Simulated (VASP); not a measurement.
# LaP2Ru2 (I4/mmm) in VASP: settings compared, part 2 of 2

VASP 6.6.1. Earlier steps stand in the parts before.

## (3) Single point, LDA

This run uses another cell than the first one, of 16.75 Å³/atom.

File INCAR:

```
  PREC = Accurate
  ENCUT = 520
  EDIFF = 1E-6
  ISMEAR = 0
  SIGMA = 0.05
  LREAL = F
  LASPH = T
  NELM = 60
  ALGO = Normal
  ISIF = 2
  LWAVE = F
  LCHARG = T
  LELF = T
  LVHAR = T
  NBANDS = 32
```

File KPOINTS:

```
Automatic mesh
0
Gamma
  10 10 10
```

File POSCAR:

```
LaP2Ru2
1.0
   -1.9973399901      1.9973399901      5.2473832962
    1.9973399901     -1.9973399901      5.2473832962
    1.9973399901      1.9973399901     -5.2473832962
La P Ru
1 2 2
Direct
    0.0000000000      0.0000000000      0.0000000000
    0.6405336582      0.6405336582      0.0000000000
    0.3594663418      0.3594663418      0.0000000000
    0.7500000000      0.2500000000      0.5000000000
    0.2500000000      0.7500000000      0.5000000000
```

Potentials or basis: VASP PAW LDA potentials, release 64 (La, P, Ru_pv).

The run is started by

```bash
$ cat potpaw_LDA.64/La/POTCAR potpaw_LDA.64/P/POTCAR potpaw_LDA.64/Ru_pv/POTCAR > POTCAR
$ mpirun -np 1 vasp_std > vasp.out
```

OUTCAR:

```text
PREC = Accurate
   ENCUT = 520
   EDIFF = 1E-6
   ISMEAR = 0
   LREAL = F
   LASPH = T
   NELM = 60
   ISIF = 2

 ion  position               nearest neighbor table
   1  0.000  0.000  0.000-   2 3.19   3 3.19   2 3.19   3 3.19   2 3.19   3 3.19   3 3.19   2 3.19
                             5 3.30   4 3.30   5 3.30   4 3.30   4 3.30   4 3.30   5 3.30   5 3.30
   2  0.641  0.641  0.000-   5 2.30   4 2.30   4 2.30   5 2.30   3 2.95   1 3.19   1 3.19   1 3.19
                             1 3.19
   3  0.359  0.359  0.000-   4 2.30   5 2.30   5 2.30   4 2.30   2 2.95   1 3.19   1 3.19   1 3.19
                             1 3.19
   4  0.750  0.250  0.500-   3 2.30   2 2.30   3 2.30   2 2.30   5 2.82   5 2.82   5 2.82   5 2.82
                             1 3.30   1 3.30   1 3.30   1 3.30
   5  0.250  0.750  0.500-   3 2.30   2 2.30   3 2.30   2 2.30   4 2.82   4 2.82   4 2.82   4 2.82
                             1 3.30   1 3.30   1 3.30   1 3.30

  LATTYP: Found a body centered tetragonal cell.
 ALAT       =     3.9946799802
 C/A-ratio  =     2.6271858182

  Lattice vectors:

 A1 = (  -1.9973399901,   1.9973399901,   5.2473832962)
 A2 = (   1.9973399901,  -1.9973399901,   5.2473832962)
 A3 = (   1.9973399901,   1.9973399901,  -5.2473832962)

Analysis of symmetry for initial positions (statically):
=====================================================================
 Subroutine PRICEL returns:
 Original cell was already a primitive cell.

 Routine SETGRP: Setting up the symmetry group for a
 body centered tetragonal supercell.

 Subroutine GETGRP returns: Found 16 space group operations
 (whereof 16 operations were pure point group operations)
 out of a pool of 16 trial point group operations.

The static configuration has the point symmetry D_4h.

Analysis of symmetry for dynamics (positions and initial velocities):
=====================================================================
 Subroutine PRICEL returns:
 Original cell was already a primitive cell.

 Routine SETGRP: Setting up the symmetry group for a
 body centered tetragonal supercell.

 Subroutine GETGRP returns: Found 16 space group operations
 (whereof 16 operations were pure point group operations)
 out of a pool of 16 trial point group operations.

The dynamic configuration has the point symmetry D_4h.

 Subroutine INISYM returns: Found 16 space group operations
 (whereof 16 operations are pure point group operations),
 and found     1 'primitive' translations

----------------------------------------------------------------------------------------

                                     Primitive cell

  volume of cell :      83.7350

  direct lattice vectors                    reciprocal lattice vectors
    -1.997339990  1.997339990  5.247383296     0.000000000  0.250332944  0.095285587
     1.997339990 -1.997339990  5.247383296     0.250332944  0.000000000  0.095285587
     1.997339990  1.997339990 -5.247383296     0.250332944  0.250332944  0.000000000

  length of vectors
     5.959342710  5.959342710  5.959342710     0.267854300  0.267854300  0.354024245

  position of ions in fractional coordinates (direct lattice)
     0.000000000  0.000000000  0.000000000
     0.640533658  0.640533658  0.000000000
[... 40 lines left out ...]
  0.000000  0.000000  0.000000      1.000000
  0.100000 -0.000000  0.000000      8.000000
  0.200000 -0.000000  0.000000      8.000000
  0.300000  0.000000  0.000000      8.000000
  0.400000  0.000000  0.000000      8.000000
  0.500000  0.000000  0.000000      4.000000
[... 16 lines left out ...]
  0.300000  0.300000  0.000000      8.000000
  0.400000  0.300000  0.000000     16.000000
 [... further k-points ...]
   k-points           NKPTS =    102   k-points in BZ     NKDIM =    102   number of bands    NBANDS=     32
   number of dos      NEDOS =    301   number of ions     NIONS =      5
   total plane-waves  NPLWV = 110592
   dimension x,y,z NGX =    48 NGY =   48 NGZ =   48
   dimension x,y,z NGXF=    96 NGYF=   96 NGZF=   96
   ions per type =               1   2   2
   NGX,Y,Z   is equivalent  to a cutoff of  13.39, 13.39, 13.39 a.u.
   NGXF,Y,Z  is equivalent  to a cutoff of  26.78, 26.78, 26.78 a.u.
 SYSTEM =  unknown system
   PREC   = accura    normal or accurate (medium, high low for compatibility)
   ISTART =      0    job   : 0-new  1-cont  2-samecut
   ICHARG =      2    charge: 1-file 2-atom 10-const
   ISPIN  =      1    spin polarized calculation?
   LNONCOLLINEAR =      F non collinear calculations
   LSORBIT =      F    spin-orbit coupling
   LASPH  =      T    aspherical Exc in radial PAW
   ENCUT  =  520.0 eV  38.22 Ry    6.18 a.u.  11.08 11.08 11.08*2*pi/ulx,y,z
   NELM   =     60;   NELMIN=  2; NELMDL= -5     # of ELM steps
   EDIFF  = 0.1E-05   stopping-criterion for ELM
   LREAL  =      F    real-space projection
   EDIFFG = 0.1E-04   stopping-criterion for IOM
   NSW    =      0    number of steps for IOM
   IBRION =     -1    ionic relax: 0-MD 1-quasi-New 2-CG
   NFREE  =      0    steps in history (QN), initial steepest desc. (CG)
   ISIF   =      2    stress and relaxation
   ISYM   =      2    0-nonsym 1-usesym 2-fastsym
   POTIM  = 0.5000    time-step for ionic-motion
   TEBEG  =    0.0;   TEEND  =   0.0 temperature during run
   PSTRESS=    0.0 pullay stress
   NELECT =      49.0000    total number of electrons
   NUPDOWN=      -1.0000    fix difference up-down
   EMIN   =  10.00;   EMAX   =-10.00  energy-range for DOS
   EFERMI =   0.00;   METHOD = LEGACY
   ISMEAR =     0;   SIGMA  =   0.05  broadening in eV -4-tet -1-fermi 0-gaus
   EFERMI_NEDOS =   21; number of points for ismear=-14 and -15
   IALGO  =     38    algorithm
   IMIX   =      4    mixing-type and parameters
     AMIX     =   0.40;   BMIX     =  1.00
     AMIX_MAG =   1.60;   BMIX_MAG =  1.00
  volume/ion in A,a.u.               =      16.75       113.01
  Fermi-wavevector in a.u.,A,eV,Ry     =   1.369319  2.587637 25.511389  1.875034
  Thomas-Fermi vector in A             =   2.495205
   LORBIT       =      0    0 simple, 1 ext, 2 COOP (PROOUT), +10 PAW based schemes
   GGA     = CA    functional components
   LHFCALC =     F    Hartree Fock is set to
   AEXX    =    0.0000 exact exchange contribution
   IVDW    =     0    specifies the selected vdW correction
   LEPSILON=     F    determine dielectric tensor
   LRPA    =     F    only Hartree local field effects (RPA)
 non-spin polarized calculation
 Gauss-broadening in eV      SIGMA  =   0.05
  energy-cutoff  :      520.00
  volume of cell :       83.73
 maximum number of plane-waves:      2291
 NGX is ok and might be reduce to    48
   NGX = 23   NGY = 23   NGZ = 23

 number of electron      49.0000004 magnetization

 Free energy of the ion-electron system (eV)
  ---------------------------------------------------
  ext. energy  EPLUGINS =         0.00000000
  ---------------------------------------------------
  free energy    TOTEN  =       -44.52577109 eV

  energy without entropy =      -44.52322513  energy(sigma->0) =      -44.52449811

 E-fermi :  11.1487     XC(G=0): -12.1783

 val. band max:       11.1466161499   @ k =  -0.3000   0.5000   0.1000
 cond. band min:      11.1533939065   @ k =   0.2000   0.2000   0.0000
 fundamental gap:      0.0067777566
 Fermi energy:        11.1486769069

 k-point     1 :       0.0000    0.0000    0.0000
  band No.  band energies     occupation
      1     -31.7754      2.00000
      2     -31.7754      2.00000
      3     -31.4495      2.00000
      4     -31.4392      2.00000
      5     -31.4392      2.00000
      6     -31.3610      2.00000
[... 829 lines left out ...]
     31      13.3573      0.00000
     32      13.4755      0.00000

 [... further k-points ...]

------------------------ aborting loop because EDIFF is reached ----------------------------------------

  FORCE on cell =-STRESS in cart. coord.  units (eV):
  Direction    XX          YY          ZZ          XY          YZ          ZX
  --------------------------------------------------------------------------------------
  -------------------------------------------------------------------------------------
  Total        0.1621007      0.1621007      0.0731043      0.0000000      0.0000000      0.0000000
  in kB        3.1016214      3.1016214      1.3987720      0.0000000      0.0000000      0.0000000
  external PRESSURE =       2.5340049 kB  Pullay stress =       0.0000000 kB

 VOLUME and BASIS-vectors are now :
 -----------------------------------------------------------------------------
  energy-cutoff  :      520.00
  volume of cell :       83.73
      direct lattice vectors                 reciprocal lattice vectors
    -1.997339990  1.997339990  5.247383296     0.000000000  0.250332944  0.095285587
     1.997339990 -1.997339990  5.247383296     0.250332944  0.000000000  0.095285587
     1.997339990  1.997339990 -5.247383296     0.250332944  0.250332944  0.000000000

 POSITION                                       TOTAL-FORCE (eV/Angst)
 -----------------------------------------------------------------------------------
      0.00000      0.00000      0.00000         0.000000      0.000000     -0.000000
      0.00000      0.00000      6.72225         0.000000      0.000000     -0.028552
      0.00000      0.00000      3.77252        -0.000000     -0.000000      0.028552
      0.00000      1.99734      2.62369         0.000000      0.000000      0.000000
      1.99734      0.00000      2.62369         0.000000      0.000000     -0.000000
 -----------------------------------------------------------------------------------
    total drift:                                0.000000     -0.000000      0.000000

  FREE ENERGIE OF THE ION-ELECTRON SYSTEM (eV)
  ---------------------------------------------------
  free  energy   TOTEN  =       -44.5257710891 eV

  energy  without entropy=      -44.5232251268  energy(sigma->0) =      -44.52449811
```

It took 7.4 min on 1 thread of Intel Xeon Platinum 8488C (Sapphire Rapids), shared host; peak memory 0.47 GiB.

Results:

```
Free energy            : -44.5258 eV
Pressure               : 0.3 GPa
Largest force          : 0.029 eV/Å
Band gap on the k mesh : zero (an odd number of electrons rules out a gap without spin polarisation)
```

Forces on the atoms (eV/Å):
```
La   0.000  0.000  0.000
P    0.000  0.000 -0.029
P    0.000  0.000  0.029
Ru   0.000  0.000  0.000
Ru   0.000  0.000  0.000
```

Levels at points of the mesh, in eV from the Fermi level:
```csv
k point,band 22,band 23,band 24,band 25,band 26,band 27
"(0.00, 0.00, 0.00)",-0.97,-0.88,-0.88,-0.46,1.15,1.38
"(0.50, 0.00, 0.00)",-2.51,-1.97,-1.61,0.19,1.16,1.17
"(0.50, 0.50, 0.00)",-1.85,-1.25,-1.23,-0.74,-0.62,1.29
"(0.50, 0.50, 0.50)",-0.60,-0.10,-0.10,1.15,1.16,1.66
```

Caveat: spin-orbit coupling is left out, which moves the levels of the heavy elements.

## (4) Single point, BLYP+D3(BJ)

This run uses another cell than the first one, of 17.23 Å³/atom.

File INCAR:

```
SYSTEM = LaP2Ru2
PREC = Accurate ; ENCUT = 520
EDIFF = 1E-7 ; ISMEAR = 0
SIGMA = 0.05 ; LREAL = .False.
LASPH = .True. ; NELM = 80
ALGO = Normal ; ISIF = 2
LWAVE = .False. ; LCHARG = .False.
GGA = B5 ; ALDAX = 1.0
AGGAX = 1.0 ; AGGAC = 1.0
ALDAC = 0.0 ; IVDW = 12
VDW_S6 = 1.0 ; VDW_S8 = 2.6996
VDW_A1 = 0.4298 ; VDW_A2 = 4.2359
NBANDS = 32
```

File KPOINTS:

```
Automatic mesh
0
Gamma
  10 10 10
  0 0 0
```

File POSCAR:

```
LaP2Ru2
1.0
   -2.0203226513      2.0203226513      5.2762569582
    2.0203226513     -2.0203226513      5.2762569582
    2.0203226513      2.0203226513     -5.2762569582
La P Ru
1 2 2
Direct
    0.0000000000      0.0000000000      0.0000000000
    0.6390805392      0.6390805392      0.0000000000
    0.3609194608      0.3609194608      0.0000000000
    0.7500000000      0.2500000000      0.5000000000
    0.2500000000      0.7500000000      0.5000000000
```

Potentials or basis: VASP PAW PBE potentials, release 64 (La, P, Ru_pv).

The run is started by

```bash
$ cat potpaw_PBE.64/La/POTCAR potpaw_PBE.64/P/POTCAR potpaw_PBE.64/Ru_pv/POTCAR > POTCAR
$ mpirun -np 1 vasp_std > vasp.out
```

Run time: 12 min. Hardware: 1 thread of Intel Xeon Platinum 8488C (Sapphire Rapids), shared host; peak memory 0.55 GiB.

The run converged. Its results:

* Free energy: -39.7900 eV
* Pressure: 0.3 GPa
* Largest force: 0.043 eV/Å
* Band gap on the k mesh: zero (an odd number of electrons rules out a gap without spin polarisation)
* Dispersion energy per atom: -1.225 eV

Forces on the atoms (eV/Å):
```
La   0.000  0.000  0.000
P    0.000  0.000 -0.043
P    0.000  0.000  0.043
Ru   0.000  0.000  0.000
Ru   0.000  0.000  0.000
```

Stress tensor (GPa, compression positive):
```
0.35 0.00 0.00
0.00 0.35 0.00
0.00 0.00 0.14
```

Levels at points of the mesh, in eV from the Fermi level:
```csv
k point,band 20,band 21,band 22,band 23,band 24,band 25,band 26,band 27,band 28,band 29
"(0.00, 0.00, 0.00)",-1.79,-1.50,-0.86,-0.84,-0.84,-0.45,1.08,1.21,1.21,1.89
"(0.50, 0.00, 0.00)",-2.62,-2.52,-2.39,-1.90,-1.53,0.19,1.06,1.10,1.56,1.79
"(0.50, 0.50, 0.00)",-2.86,-2.55,-1.73,-1.22,-1.20,-0.76,-0.64,1.18,1.32,1.80
"(0.50, 0.50, 0.50)",-2.80,-0.64,-0.62,-0.12,-0.12,1.04,1.08,1.55,1.63,1.80
```

Caveat: the dispersion term is far too large for a dense solid, which distorts pressure and volume; the PAW data sets were made with another functional, which shifts forces and pressure a little; spin-orbit coupling is left out, which moves the levels of the heavy elements.

## (5) Overview

```csv
level,potentials or basis,cell,gap on the mesh (eV),pressure (GPa),largest force (eV/Å)
PBEsol+D3(BJ),"VASP PAW PBE potentials, release 64 (La, P, Ru_pv)","a = 5.684 Å, angles 138.5, 138.5, 60.1°, 5 atoms, atomic positions A",none,0.0,0.01
LDA,"VASP PAW LDA potentials, release 64 (La, P, Ru_pv)","a = 5.959 Å, angles 140.8, 140.8, 56.6°, 5 atoms, atomic positions B",none,0.3,0.03
BLYP+D3(BJ),"VASP PAW PBE potentials, release 64 (La, P, Ru_pv)","a = 6.000 Å, angles 140.6, 140.6, 56.9°, 5 atoms, atomic positions C",none,0.3,0.04
```

Alike in all rows: task single point; no spin polarisation; k mesh 10 × 10 × 10; cutoff (eV) 520; smearing gaussian 0.05 eV.

Caveats: spin-orbit coupling is left out, which moves the levels of the heavy elements; the PAW data sets were made with another functional, which shifts forces and pressure a little (at least some runs); the dispersion term is far too large for a dense solid, which distorts pressure and volume (at least some runs).

Total energies depend on the potentials used, so only differences within one code and one set of settings carry meaning.

The gap in the log of VASP goes by the Fermi energy; the results here count the filled bands.